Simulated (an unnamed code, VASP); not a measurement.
# BP: VASP beside the unnamed code, part 2 of 3

Aim: how closely do two programs agree when they are given the same cell, functional and k mesh? The cell is taken from a series of runs on this material, whose earlier steps may have relaxed, scaled, displaced or heated it; both programs get it as it stands.

VASP 6.6.1 and the unnamed code.

So far: Starting point; the unnamed code: zone-centre phonons, LDA.

### 3. VASP: zone-centre phonons, LDA

Level of this step: LDA; plane waves and PAW (B, P) (VASP).

The same cell, functional (in two slightly different forms) and mesh now go to VASP, with its own data sets.

Lines of VASP's logs that name or quote its potential files are left out.

Contents of INCAR:

```
SYSTEM = BP
PREC = Accurate
ENCUT = 500
EDIFF = 1E-08
NELM = 120
ISMEAR = 0
SIGMA = 0.01
LREAL = .FALSE.
ALGO = Normal
GGA = CA
NBANDS = 14
LORBIT = 11
LWAVE = .FALSE.
LCHARG = .FALSE.
ISIF = 2
IBRION = 8
LEPSILON = .TRUE.
LASPH = .TRUE.
GGA_COMPAT = .FALSE.
EFERMI = MIDGAP
```

Contents of POSCAR:

```
BP
1.0
    3.1562309026      0.0000000000      0.0000000000
   -1.5781154513      2.7333761419      0.0000000000
    0.0000000000      0.0000000000      5.2369963756
B P
2 2
Direct
    0.6666666667      0.3333333333      0.5004487512
    0.3333333333      0.6666666667      0.0004487512
    0.6666666667      0.3333333333      0.8745512488
    0.3333333333      0.6666666667      0.3745512488
```

Contents of KPOINTS:

```
Automatic mesh
0
Gamma
9 9 4
0 0 0
```

The projector-augmented-wave data sets are B and P (LDA family, release 64).

Started as:

```console
export OMP_NUM_THREADS=3
mpirun -np 1 vasp_std
```

The log of the run:

```text
[banner, memory and clock lines left out]
running    1 mpi-ranks, on    1 nodes
 distrk:  each k-point on    1 cores,    1 groups
 distr:  one band on    1 cores,    1 groups
 Offloading initialized ...    1 GPUs detected
 POSCAR found type information on POSCAR B P
 POSCAR found :  2 types and       4 ions
 LDA part: xc-table for (Slater(with rela. corr.)+CA(PZ))
 , standard interpolation
 POSCAR, INCAR and KPOINTS ok, starting setup
 FFT: planning ... GRIDC
 FFT: planning ... GRID_SOFT
 FFT: planning ... GRID
 WAVECAR not read
 entering main loop
       N       E                     dE             d eps       ncg     rms          rms(c)
DAV:   1     0.332658325044E+02    0.33266E+02   -0.68695E+03  1008   0.979E+02
DAV:   2    -0.279338851143E+02   -0.61200E+02   -0.55425E+02  1384   0.170E+02
DAV:   3    -0.305440160122E+02   -0.26101E+01   -0.25847E+01  1388   0.334E+01
DAV:   4    -0.305683765509E+02   -0.24361E-01   -0.24353E-01  1170   0.372E+00
DAV:   5    -0.305687245593E+02   -0.34801E-03   -0.34798E-03  1368   0.412E-01    0.109E+01
DAV:   6    -0.290315131341E+02    0.15372E+01   -0.20505E+00  1164   0.893E+00    0.587E+00
DAV:   7    -0.287818627274E+02    0.24965E+00   -0.51489E-01  1278   0.438E+00    0.162E+00
DAV:   8    -0.287593672993E+02    0.22495E-01   -0.50226E-02  1224   0.150E+00    0.315E-01
DAV:   9    -0.287593043005E+02    0.62999E-04   -0.23989E-03  1320   0.347E-01    0.130E-01
DAV:  10    -0.287593052684E+02   -0.96793E-06   -0.16836E-04  1182   0.856E-02    0.379E-02
DAV:  11    -0.287593113832E+02   -0.61148E-05   -0.14041E-05  1260   0.244E-02    0.407E-02
DAV:  12    -0.287593102378E+02    0.11453E-05   -0.43777E-06  1158   0.118E-02    0.433E-03
DAV:  13    -0.287593103211E+02   -0.83248E-07   -0.35751E-07  1314   0.387E-03    0.670E-03
DAV:  14    -0.287593102986E+02    0.22503E-07   -0.42845E-08  1170   0.135E-03    0.200E-03
DAV:  15    -0.287593102986E+02   -0.16499E-10   -0.15880E-08   750   0.744E-04
   1 F= -.28759310E+02 E0= -.28759310E+02  d E =0.000000E+00
 Linear response reoptimize wavefunctions to high precision
DAV:   1    -0.287593102979E+02    0.65089E-09   -0.12462E-09   822   0.311E-04
DAV:   2    -0.287593102980E+02   -0.65654E-11   -0.66257E-11   678   0.641E-05
 Linear response G [H, r] |phi>, progress :
  Direction:   1
       N       E                     dE             d eps       ncg     rms
RMM:   1    -0.729115738695E+02   -0.72912E+02   -0.13626E+01  2609   0.642E+01
RMM:   2    -0.504496430783E+02    0.22462E+02   -0.67934E+00  1674   0.179E+01
RMM:   3    -0.504910061435E+02   -0.41363E-01   -0.10178E-01  1795   0.208E+00
RMM:   4    -0.504918611114E+02   -0.85497E-03   -0.24508E-03  1862   0.303E-01
RMM:   5    -0.504918831205E+02   -0.22009E-04   -0.12408E-04  1908   0.486E-02
RMM:   6    -0.504918810079E+02    0.21126E-05   -0.88369E-06  1929   0.946E-03
RMM:   7    -0.504918802725E+02    0.73541E-06    0.14978E-06  1932   0.239E-03
RMM:   8    -0.504918801072E+02    0.16529E-06    0.10176E-06  1777   0.112E-03
RMM:   9    -0.504918801938E+02   -0.86612E-07    0.11435E-05  1501   0.894E-04
RMM:  10    -0.504918802806E+02   -0.86779E-07    0.37270E-05  1335   0.854E-04
RMM:  11    -0.504918802924E+02   -0.11752E-07    0.17709E-04  1251   0.856E-04
RMM:  12    -0.504918803055E+02   -0.13171E-07    0.18815E-04  1182   0.855E-04
 Linear response G [H, r] |phi>, progress :
  Direction:   2
       N       E                     dE             d eps       ncg     rms
RMM:   1    -0.865179740120E+02   -0.86518E+02   -0.20433E+02  2502   0.608E+01
RMM:   2    -0.660964315673E+02    0.20422E+02   -0.52475E+00  1664   0.158E+01
RMM:   3    -0.661224953150E+02   -0.26064E-01   -0.75365E-02  1774   0.172E+00
RMM:   4    -0.661224238033E+02    0.71512E-04   -0.14209E-03  1847   0.237E-01
RMM:   5    -0.661224306640E+02   -0.68607E-05   -0.38781E-05  1880   0.354E-02
RMM:   6    -0.661224314154E+02   -0.75135E-06   -0.95354E-08  1897   0.635E-03
RMM:   7    -0.661224315486E+02   -0.13317E-06   -0.42712E-07  1899   0.150E-03
RMM:   8    -0.661224315562E+02   -0.76518E-08   -0.17882E-06  1661   0.693E-04
RMM:   9    -0.661224315107E+02    0.45561E-07   -0.47222E-07  1418   0.566E-04
RMM:  10    -0.661224315032E+02    0.74691E-08    0.16161E-06  1221   0.550E-04
RMM:  11    -0.661224315093E+02   -0.61002E-08   -0.17055E-05  1150   0.548E-04
RMM:  12    -0.661224315145E+02   -0.52261E-08   -0.92473E-07  1061   0.553E-04
 Linear response G [H, r] |phi>, progress :
  Direction:   3
       N       E                     dE             d eps       ncg     rms
RMM:   1    -0.100192245123E+03   -0.10019E+03   -0.23793E+02  2512   0.643E+01
RMM:   2    -0.578479280373E+02    0.42344E+02   -0.75138E+00  1668   0.168E+01
RMM:   3    -0.578712054047E+02   -0.23277E-01   -0.88520E-02  1711   0.187E+00
RMM:   4    -0.578727313995E+02   -0.15260E-02   -0.14302E-03  1770   0.240E-01
RMM:   5    -0.578727815040E+02   -0.50104E-04   -0.24680E-05  1773   0.377E-02
[...]
Linear response to external field, progress :
  Direction:   1
       N       E                     dE             d eps       ncg     rms          rms(c)
RMM:   1    -0.104106197560E+01   -0.10411E+01   -0.46255E+00  5452   0.422E+00
RMM:   2    -0.107968140686E+01   -0.38619E-01   -0.14965E-02  4433   0.677E-01    0.169E+00
[...]
RMM:   7    -0.110557295099E+01   -0.97399E-04   -0.64015E-07  1734   0.451E-03    0.223E-03
RMM:   8    -0.110563155517E+01   -0.58604E-04   -0.16288E-07  1794   0.184E-03    0.339E-04
RMM:   9    -0.110563503085E+01   -0.34757E-05   -0.30556E-08  1799   0.429E-04    0.739E-05
RMM:  10    -0.110563577122E+01   -0.74037E-06   -0.68717E-08  1545   0.131E-04    0.204E-05
RMM:  11    -0.110563619327E+01   -0.42205E-06    0.46151E-08   832   0.653E-05    0.599E-06
 change of polarisation eV/A/(eV/A) component  3 :    -0.284    -0.188     2.098
 dielectric tensor                  component  3 :    -1.139    -0.755     9.402
 Linear response DOF=            4
 Linear response progress:
  Degree of freedom:   1/  4
       N       E                     dE             d eps       ncg     rms          rms(c)
RMM:   1    -0.480622927180E-01   -0.48062E-01   -0.43322E-03 11569   0.120E+00
RMM:   2    -0.435605135611E-01    0.45018E-02   -0.15546E-03  7425   0.266E-01    0.164E-01
RMM:   3    -0.434778424264E-01    0.82671E-04   -0.59797E-04  7486   0.112E-01    0.859E-02
RMM:   4    -0.439042480796E-01   -0.42641E-03   -0.50971E-04  7309   0.104E-01    0.108E-02
RMM:   5    -0.438588183384E-01    0.45430E-04    0.37886E-06  7933   0.174E-02    0.207E-03
RMM:   6    -0.438696109793E-01   -0.10793E-04    0.14609E-07  7971   0.293E-03    0.102E-03
RMM:   7    -0.438643691072E-01    0.52419E-05   -0.81903E-07  8188   0.110E-03    0.139E-04
RMM:   8    -0.438659115806E-01   -0.15425E-05   -0.78015E-07  8243   0.291E-04    0.700E-05
RMM:   9    -0.438656106417E-01    0.30094E-06    0.11553E-07  8336   0.912E-05    0.122E-05
RMM:  10    -0.438655957414E-01    0.14900E-07   -0.32618E-08  8422   0.317E-05    0.300E-06
RMM:  11    -0.438655852506E-01    0.10491E-07    0.28359E-08  8084   0.202E-05    0.642E-07
RMM:  12    -0.438655890927E-01   -0.38421E-08   -0.51721E-09  6605   0.172E-05    0.246E-07
 first order change of Fermi-energy   0.12803E+01
 force on displaced ion       1 direction 1 : -19.312   0.001   0.000
 Born effective charge ion    1 direction 1 :  -0.668   0.000   0.000
 Linear response progress:
  Degree of freedom:   2/  4
       N       E                     dE             d eps       ncg     rms          rms(c)
RMM:   1    -0.529691591063E-01   -0.52969E-01    0.29459E-02  3007   0.129E+00
RMM:   2    -0.491909708219E-01    0.37782E-02   -0.12863E-03  1943   0.318E-01    0.181E-01
RMM:   3    -0.489296064517E-01    0.26136E-03   -0.90655E-04  1940   0.140E-01    0.925E-02
RMM:   4    -0.491319781205E-01   -0.20237E-03   -0.18286E-04  2017   0.651E-02    0.348E-02
RMM:   5    -0.492490833838E-01   -0.11711E-03   -0.51856E-05  1985   0.258E-02    0.597E-03
RMM:   6    -0.492499718595E-01   -0.88848E-06   -0.13041E-05  2058   0.576E-03    0.136E-03
RMM:   7    -0.492397066664E-01    0.10265E-04   -0.22461E-06  2003   0.188E-03    0.488E-04
RMM:   8    -0.492403619413E-01   -0.65527E-06    0.37365E-07  2112   0.491E-04    0.953E-05
RMM:   9    -0.492406235233E-01   -0.26158E-06    0.46212E-08  2204   0.127E-04    0.397E-05
RMM:  10    -0.492405902929E-01    0.33230E-07    0.11575E-07  2127   0.460E-05    0.736E-06
RMM:  11    -0.492406179709E-01   -0.27678E-07    0.14627E-07  2174   0.234E-05    0.248E-06
RMM:  12    -0.492406108412E-01    0.71296E-08    0.10544E-08  2032   0.188E-05    0.600E-07
 first order change of Fermi-energy  -0.96621E-01
 force on displaced ion       1 direction 3 :   0.000   0.000 -21.551
 Born effective charge ion    1 direction 3 :   0.000  -0.000  -0.649
 Linear response progress:
  Degree of freedom:   3/  4
       N       E                     dE             d eps       ncg     rms          rms(c)
RMM:   1    -0.465310621955E-01   -0.46531E-01   -0.50848E-03 11036   0.147E+00
RMM:   2    -0.419889959975E-01    0.45421E-02   -0.20231E-03  7396   0.266E-01    0.153E-01
RMM:   3    -0.419897424306E-01   -0.74643E-06   -0.21489E-04  7766   0.503E-02    0.865E-02
RMM:   4    -0.422650424772E-01   -0.27530E-03   -0.13345E-04  7473   0.434E-02    0.934E-03
RMM:   5    -0.422306063901E-01    0.34436E-04    0.21775E-05  8001   0.845E-03    0.461E-03
RMM:   6    -0.422250262382E-01    0.55802E-05    0.70057E-06  8172   0.152E-03    0.295E-03
RMM:   7    -0.422283340768E-01   -0.33078E-05   -0.25374E-06  8051   0.689E-04    0.316E-04
RMM:   8    -0.422270874251E-01    0.12467E-05   -0.15368E-07  8317   0.178E-04    0.806E-05
RMM:   9    -0.422267344137E-01    0.35301E-06   -0.20768E-07  8167   0.799E-05    0.232E-05
RMM:  10    -0.422267494606E-01   -0.15047E-07   -0.13081E-08  8457   0.335E-05    0.335E-06
RMM:  11    -0.422267389406E-01    0.10520E-07    0.18093E-08  8014   0.220E-05    0.557E-07
RMM:  12    -0.422267357444E-01    0.31963E-08    0.35263E-09  6161   0.198E-05    0.352E-07
 first order change of Fermi-energy   0.14091E+01
 force on displaced ion       3 direction 1 : -20.095  -0.004   0.000
 Born effective charge ion    3 direction 1 :   0.630   0.000   0.000
 Linear response progress:
  Degree of freedom:   4/  4
       N       E                     dE             d eps       ncg     rms          rms(c)
RMM:   1    -0.698435437802E-01   -0.69844E-01    0.41798E-02  2821   0.174E+00
RMM:   2    -0.636442310668E-01    0.61993E-02   -0.63723E-03  1922   0.372E-01    0.171E-01
RMM:   3    -0.630395157522E-01    0.60472E-03   -0.98126E-04  1978   0.122E-01    0.847E-02
RMM:   4    -0.629587366646E-01    0.80779E-04   -0.10106E-04  2066   0.465E-02    0.337E-02
RMM:   5    -0.630076180949E-01   -0.48881E-04   -0.10994E-04  2047   0.215E-02    0.487E-03
RMM:   6    -0.630088438438E-01   -0.12257E-05   -0.18061E-05  2087   0.380E-03    0.186E-03
RMM:   7    -0.630084195303E-01    0.42431E-06   -0.10459E-05  2063   0.125E-03    0.519E-04
RMM:   8    -0.630073488347E-01    0.10707E-05    0.24494E-06  2128   0.467E-04    0.887E-05
RMM:   9    -0.630077068305E-01   -0.35800E-06    0.87447E-08  2170   0.988E-05    0.393E-05
RMM:  10    -0.630077464984E-01   -0.39668E-07   -0.16311E-07  2136   0.455E-05    0.571E-06
RMM:  11    -0.630077249869E-01    0.21511E-07   -0.17652E-07  2191   0.284E-05    0.314E-06
RMM:  12    -0.630077124828E-01    0.12504E-07   -0.88776E-08  1907   0.242E-05    0.580E-07
RMM:  13    -0.630077129267E-01   -0.44396E-09   -0.22600E-08  1244   0.229E-05    0.305E-07
 first order change of Fermi-energy   0.96654E-01
 force on displaced ion       3 direction 3 :   0.000  -0.000 -25.108
 Born effective charge ion    3 direction 3 :  -0.000   0.000   0.670
 Born effective charges drift removed
 Linear response finished
```

Hardware: 1 × NVIDIA H100 80GB HBM3 (shared with other runs) with 1 MPI rank × 3 threads of AMD EPYC 7R13 (Zen 3), shared host.

[end of part 2 of 3]

[Lines on the potential files, build, host, timing and source positions are cut from VASP's logs without a mark.]

[Logs are printed without paths, hosts, clocks, repeated set-up lines and the standing remarks that a program may print on its own settings, such as how far it seeks lower states.]

[Hosts, paths, dates, database ids (printed as entryN), source tags and the programs' standing remarks are cut or masked in the printed files.]

[VASP runs that did not converge can be left out without a line of their own.]
